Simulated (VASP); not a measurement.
# NbB2 (P6/mmm) in VASP: a series of runs, part 2 of 2

VASP 6.6.1.

## Step 3: Relaxation of shape and atoms at fixed volume, PBEsol (8.82 Å³/atom)

This run uses another cell than the first one, of 8.82 Å³/atom.

Input file INCAR:

```
  PREC = Accurate
  ENCUT = 600
  EDIFF = 1E-6
  ISMEAR = 0
  SIGMA = 0.1
  LREAL = False
  LASPH = True
  NELM = 100
  ALGO = Normal
  ISIF = 4
  LWAVE = False
  LCHARG = False
  GGA = PS
  IBRION = 2
  NSW = 50
  EDIFFG = -0.01
```

Input file KPOINTS:

```
regular mesh
0
Gamma
  18 18 12
```

Input file POSCAR:

```
NbB2
1.0
    3.0655107492      0.0000000000      0.0000000000
   -1.5327553746      2.6548101844      0.0000000000
    0.0000000000      0.0000000000      3.2530112015
Nb B
1 2
Direct
    0.0000000000      0.0000000000      0.0000000000
    0.3333333333      0.6666666667      0.5000000000
    0.6666666667      0.3333333333      0.5000000000
```

Potentials or basis: VASP PAW PBE potentials, release 64 (Nb_sv, B).

Started as:

```bash
$ cat potpaw_PBE.64/Nb_sv/POTCAR potpaw_PBE.64/B/POTCAR > POTCAR
$ mpirun -np 1 vasp_std > vasp.out
```

OUTCAR:

```text
PREC = Accurate
   ENCUT = 600
   EDIFF = 1E-6
   ISMEAR = 0
   LREAL = False
   LASPH = True
   NELM = 100
   ISIF = 4
   GGA = PS
   IBRION = 2
   NSW = 50
   EDIFFG = -0.01

 ion  position               nearest neighbor table
   1  0.000  0.000  0.000-   2 2.40   3 2.40   2 2.40   3 2.40   3 2.40   3 2.40   2 2.40   2 2.40
                             3 2.40   3 2.40   2 2.40   2 2.40
   2  0.333  0.667  0.500-   3 1.77   3 1.77   3 1.77   1 2.40   1 2.40   1 2.40   1 2.40   1 2.40
                             1 2.40
   3  0.667  0.333  0.500-   2 1.77   2 1.77   2 1.77   1 2.40   1 2.40   1 2.40   1 2.40   1 2.40
                             1 2.40

  LATTYP: Found a hexagonal cell.
 ALAT       =     3.0655107492
 C/A-ratio  =     1.0611645066

  Lattice vectors:

 A1 = (   3.0655107492,   0.0000000000,   0.0000000000)
 A2 = (  -1.5327553746,   2.6548101844,   0.0000000000)
 A3 = (   0.0000000000,   0.0000000000,   3.2530112015)

Analysis of symmetry for initial positions (statically):
=====================================================================
 Subroutine PRICEL returns:
 Original cell was already a primitive cell.

 Routine SETGRP: Setting up the symmetry group for a
 hexagonal supercell.

 Subroutine GETGRP returns: Found 24 space group operations
 (whereof 24 operations were pure point group operations)
 out of a pool of 24 trial point group operations.

The static configuration has the point symmetry D_6h.

Analysis of symmetry for dynamics (positions and initial velocities):
=====================================================================
 Subroutine PRICEL returns:
 Original cell was already a primitive cell.

 Routine SETGRP: Setting up the symmetry group for a
 hexagonal supercell.

 Subroutine GETGRP returns: Found 24 space group operations
 (whereof 24 operations were pure point group operations)
 out of a pool of 24 trial point group operations.

The dynamic configuration has the point symmetry D_6h.

 Subroutine INISYM returns: Found 24 space group operations
 (whereof 24 operations are pure point group operations),
[... 175 lines left out ...]

  FREE ENERGIE OF THE ION-ELECTRON SYSTEM (eV)
  ---------------------------------------------------
  free  energy   TOTEN  =       -27.3856363534 eV

  energy  without entropy=      -27.3808255105  energy(sigma->0) =      -27.38323093

--------------------------------------- Ionic step        2  -------------------------------------------

 number of electron      19.0000001 magnetization

 Free energy of the ion-electron system (eV)
  ---------------------------------------------------
  ext. energy  EPLUGINS =         0.00000000
  ---------------------------------------------------
  free energy    TOTEN  =       -27.38584939 eV

  energy without entropy =      -27.38108338  energy(sigma->0) =      -27.38346638

 E-fermi :  13.0984     XC(G=0): -13.3909

 val. band max:       13.0976840798   @ k =   0.3333   0.3333   0.0000
 cond. band min:      13.1060649908   @ k =   0.1667   0.1111   0.4167
 fundamental gap:      0.0083809110
 Fermi energy:        13.0984471499

 k-point     1 :       0.0000    0.0000    0.0000
  band No.  band energies     occupation
      1     -42.5273      2.00000
      2     -18.7485      2.00000
      3     -18.2693      2.00000
      4     -18.2693      2.00000
      5      -1.4810      2.00000
      6       8.4911      2.00000
      7       8.4911      2.00000
      8       8.5661      2.00000
      9       9.9671      2.00000
     10      14.4168      0.00000
     11      14.4168      0.00000
     12      16.4665      0.00000
     13      16.4665      0.00000
[... 354 lines left out ...]
  band No.  band energies     occupation
      1     -42.4234      2.00000
      2     -19.0641      2.00000
      3     -18.5999      2.00000
      4     -18.5238      2.00000
      5       2.0471      2.00000
      6       3.7034      2.00000
      7       7.1300      2.00000
      8       7.9071      2.00000
      9       9.9758      2.00000
     10      12.0542      2.00000
     11      14.6591      0.00000
     12      16.1923      0.00000
     13      16.6703      0.00000

 [... further k-points ...]
[... 5 lines left out ...]
  --------------------------------------------------------------------------------------
  -------------------------------------------------------------------------------------
  Total        1.5863349      1.5863349      1.5600655      0.0000000      0.0000000      0.0000000
  in kB       96.0027315     96.0027315     94.4129415      0.0000000      0.0000000      0.0000000
  external PRESSURE =      95.4728015 kB  Pullay stress =       0.0000000 kB

 VOLUME and BASIS-vectors are now :
 -----------------------------------------------------------------------------
  energy-cutoff  :      600.00
  volume of cell :       26.47
      direct lattice vectors                 reciprocal lattice vectors
     3.068607563  0.000000000  0.000000000     0.325880706  0.188147314  0.000000000
    -1.534303781  2.657492104  0.000000000     0.000000000  0.376294627  0.000000000
     0.000000000 -0.000000000  3.246448690     0.000000000 -0.000000000  0.308028894

 POSITION                                       TOTAL-FORCE (eV/Angst)
 -----------------------------------------------------------------------------------
      3.06861     -0.00000      3.24645         0.000000      0.000000     -0.000000
     -0.00000      1.77166      1.62322         0.000000     -0.000000     -0.000000
      1.53430      0.88583      1.62322        -0.000000      0.000000      0.000000
 -----------------------------------------------------------------------------------
    total drift:                                0.000000      0.000000     -0.000000

  FREE ENERGIE OF THE ION-ELECTRON SYSTEM (eV)
  ---------------------------------------------------
  free  energy   TOTEN  =       -27.3858493879 eV

  energy  without entropy=      -27.3810833821  energy(sigma->0) =      -27.38346638

 reached required accuracy - stopping structural energy minimisation
```

OSZICAR:

```text
N       E                     dE             d eps       ncg     rms          rms(c)
DAV:   1     0.167638660227E+03    0.16764E+03   -0.11006E+04  6734   0.161E+03
DAV:   2    -0.193986939885E+02   -0.18704E+03   -0.18197E+03  7589   0.523E+02
DAV:   3    -0.301446765836E+02   -0.10746E+02   -0.10383E+02 10411   0.978E+01
DAV:   4    -0.306392402854E+02   -0.49456E+00   -0.49161E+00 10076   0.208E+01
[... 11 lines left out ...]
DAV:   1    -0.273863700329E+02   -0.73390E-03   -0.34448E-02  7084   0.219E+00    0.137E-01
DAV:   2    -0.273859867123E+02    0.38332E-03   -0.15165E-03  8609   0.393E-01    0.718E-02
DAV:   3    -0.273858500025E+02    0.13671E-03   -0.47684E-04  9398   0.206E-01    0.910E-03
DAV:   4    -0.273858496411E+02    0.36148E-06   -0.16030E-05  8409   0.417E-02    0.562E-03
DAV:   5    -0.273858493879E+02    0.25320E-06   -0.84704E-07  5575   0.107E-02
   2 F= -.27385849E+02 E0= -.27383466E+02  d E =-.213034E-03
```

CONTCAR:

```text
NbB2
   1.00000000000000
     3.0686075626852829    0.0000000000000000    0.0000000000000000
    -1.5343037813426414    2.6574921035500405    0.0000000000000000
     0.0000000000000000   -0.0000000000000000    3.2464486903482945
  Nb              B
     1     2
Direct
     1.0000000000000000    0.0000000000000000    1.0000000000000000
     0.3333333332999970    0.6666666667000030    0.5000000000000000
     0.6666666667000030    0.3333333332999970    0.5000000000000000

  0.00000000E+00  0.00000000E+00  0.00000000E+00
  0.00000000E+00  0.00000000E+00  0.00000000E+00
  0.00000000E+00  0.00000000E+00  0.00000000E+00
```

Wall time 85 s (1 thread of Intel Xeon Platinum 8488C (Sapphire Rapids), shared host); peak memory 0.24 GiB.

What came out:

```
Free energy               : -27.3858 eV
Energy gained by relaxing : 0.1 meV/atom
Ionic steps               : 2
Pressure after relaxing   : 9.5 GPa
Band gap on the k mesh    : zero (an odd number of electrons rules out a gap without spin polarisation)
```

Stress tensor (GPa, compression positive):
```
9.60 0.00 0.00
0.00 9.60 0.00
0.00 0.00 9.44
```

The path:
| step | energy change (eV) | largest force (eV/Å) | pressure (GPa) | volume (Å³) |
| --- | --- | --- | --- | --- |
| 1 | 0.0000 | 0.0000 | 9.61 | 26.47 |
| 2 | -0.0002 | 0.0000 | 9.55 | 26.47 |

Final structure:
```yaml
crystal:
  lattice:
    - [3.06861, 0.00000, 0.00000]
    - [-1.53430, 2.65749, 0.00000]
    - [0.00000, 0.00000, 3.24645]
  atoms:
    - { symbol: Nb, position: [0.00000, 0.00000, 0.00000] }
    - { symbol: B, position: [0.33333, 0.66667, 0.50000] }
    - { symbol: B, position: [0.66667, 0.33333, 0.50000] }
```

Caveat: the PAW data sets were made with another functional, which shifts forces and pressure a little.

## Step 4: Relaxation of cell and atoms, PBEsol

This run uses another cell than the first one, of 9.09 Å³/atom.

Input file INCAR:

```
SYSTEM = NbB2
  PREC = Accurate
  ENCUT = 600
  EDIFF = 1E-6
  ISMEAR = 0
  SIGMA = 0.1
  LREAL = .FALSE.
  LASPH = .TRUE.
  NELM = 80
  ALGO = Normal
  ISIF = 3
  LWAVE = .FALSE.
  LCHARG = .FALSE.
  GGA = PS
  IBRION = 2
  NSW = 100
  EDIFFG = -0.005
```

Input file KPOINTS:

```
regular mesh
0
G
  18 18 12
  0 0 0
```

Input file POSCAR:

```
NbB2
1.0
    3.0860000000      0.0000000000      0.0000000000
   -1.5430000000      2.6725543961      0.0000000000
    0.0000000000      0.0000000000      3.3060000000
Nb B
1 2
Direct
    0.0000000000      0.0000000000      0.0000000000
    0.3333333333      0.6666666667      0.5000000000
    0.6666666667      0.3333333333      0.5000000000
```

Started as:

```bash
$ cat potpaw_PBE.64/Nb_sv/POTCAR potpaw_PBE.64/B/POTCAR > POTCAR
$ mpirun -np 1 vasp_std > vasp.out
```

Wall time 3.6 min (1 thread of Intel Xeon Platinum 8488C (Sapphire Rapids), shared host); peak memory 0.26 GiB.

Results (log left out):

```yaml
Free_energy: -27.4097 eV
Relaxed_volume: 9.09 Å³/atom
Relaxed_cell: a = 3.097 Å, b = 3.097 Å, c = 3.284 Å, α = 90.00°, β = 90.00°, γ = 120.00°
Space_group_after_relaxing_to_0.1_Å: P6/mmm (No. 191)
Energy_gained_by_relaxing: 0.6 meV/atom
Ionic_steps: 5
Pressure_after_relaxing: 0.0 GPa
Band_gap_on_the_k_mesh: zero (an odd number of electrons rules out a gap without spin polarisation)
```

Stress tensor (GPa, compression positive):
```
 0.03  0.00  0.00
 0.00  0.03  0.00
 0.00  0.00 -0.05
```

Step by step:
| step | energy change (eV) | largest force (eV/Å) | pressure (GPa) | volume (Å³) |
| --- | --- | --- | --- | --- |
| 1 | 0.0000 | 0.0000 | 0.32 | 27.27 |
| 2 | -0.0017 | 0.0000 | -0.67 | 27.34 |
| 3 | -0.0017 | 0.0000 | -0.69 | 27.34 |
| 4 | -0.0017 | 0.0000 | 0.84 | 27.20 |
| 5 | -0.0019 | 0.0000 | 0.01 | 27.27 |

Final structure:
```yaml
crystal:
  lattice:
    - [3.09674, 0.00000, 0.00000]
    - [-1.54837, 2.68186, 0.00000]
    - [0.00000, 0.00000, 3.28387]
  atoms:
    - { symbol: Nb, position: [0.00000, 0.00000, 0.00000] }
    - { symbol: B, position: [0.33333, 0.66667, 0.50000] }
    - { symbol: B, position: [0.66667, 0.33333, 0.50000] }
```

Levels at points of the mesh, in eV from the Fermi level:
| k point | band 7 | band 8 | band 9 | band 10 | band 11 | band 12 |
| --- | --- | --- | --- | --- | --- | --- |
| (0.00, 0.00, 0.00) | -4.46 | -4.38 | -3.12 | 1.25 | 1.25 | 3.23 |
| (0.50, 0.00, 0.00) | -5.24 | -4.58 | -4.32 | 0.32 | 1.75 | 2.54 |
| (0.00, 0.00, 0.50) | -2.05 | -2.05 | -1.91 | -1.91 | -1.23 | -1.23 |
| (0.50, 0.00, 0.50) | -6.39 | -5.93 | -3.47 | 2.25 | 2.94 | 3.53 |

Caveat: the PAW data sets were made with another functional, which shifts forces and pressure a little.

## Step 5: Summary

```csv
task,cell,gap on the mesh (eV),pressure (GPa)
relaxation of shape and atoms at fixed volume,"relaxed from a = 3.036, b = 3.036, c = 3.214 Å, angles 90.0, 90.0, 120.0°, 3 atoms",none,20.9
relaxation of shape and atoms at fixed volume,"relaxed from a = 3.066, b = 3.066, c = 3.253 Å, angles 90.0, 90.0, 120.0°, 3 atoms",none,9.5
relaxation of cell and atoms,"relaxed from a = 3.086, b = 3.086, c = 3.306 Å, angles 90.0, 90.0, 120.0°, 3 atoms",none,0.0
```

Alike in all rows: level PBEsol; potentials or basis VASP PAW PBE potentials, release 64 (Nb_sv, B); no spin polarisation; k mesh 18 × 18 × 12; cutoff (eV) 600; smearing gaussian 0.1 eV.

Caveats: the PAW data sets were made with another functional, which shifts forces and pressure a little.

Total energies depend on the potentials used, so only differences within one code and one set of settings carry meaning.
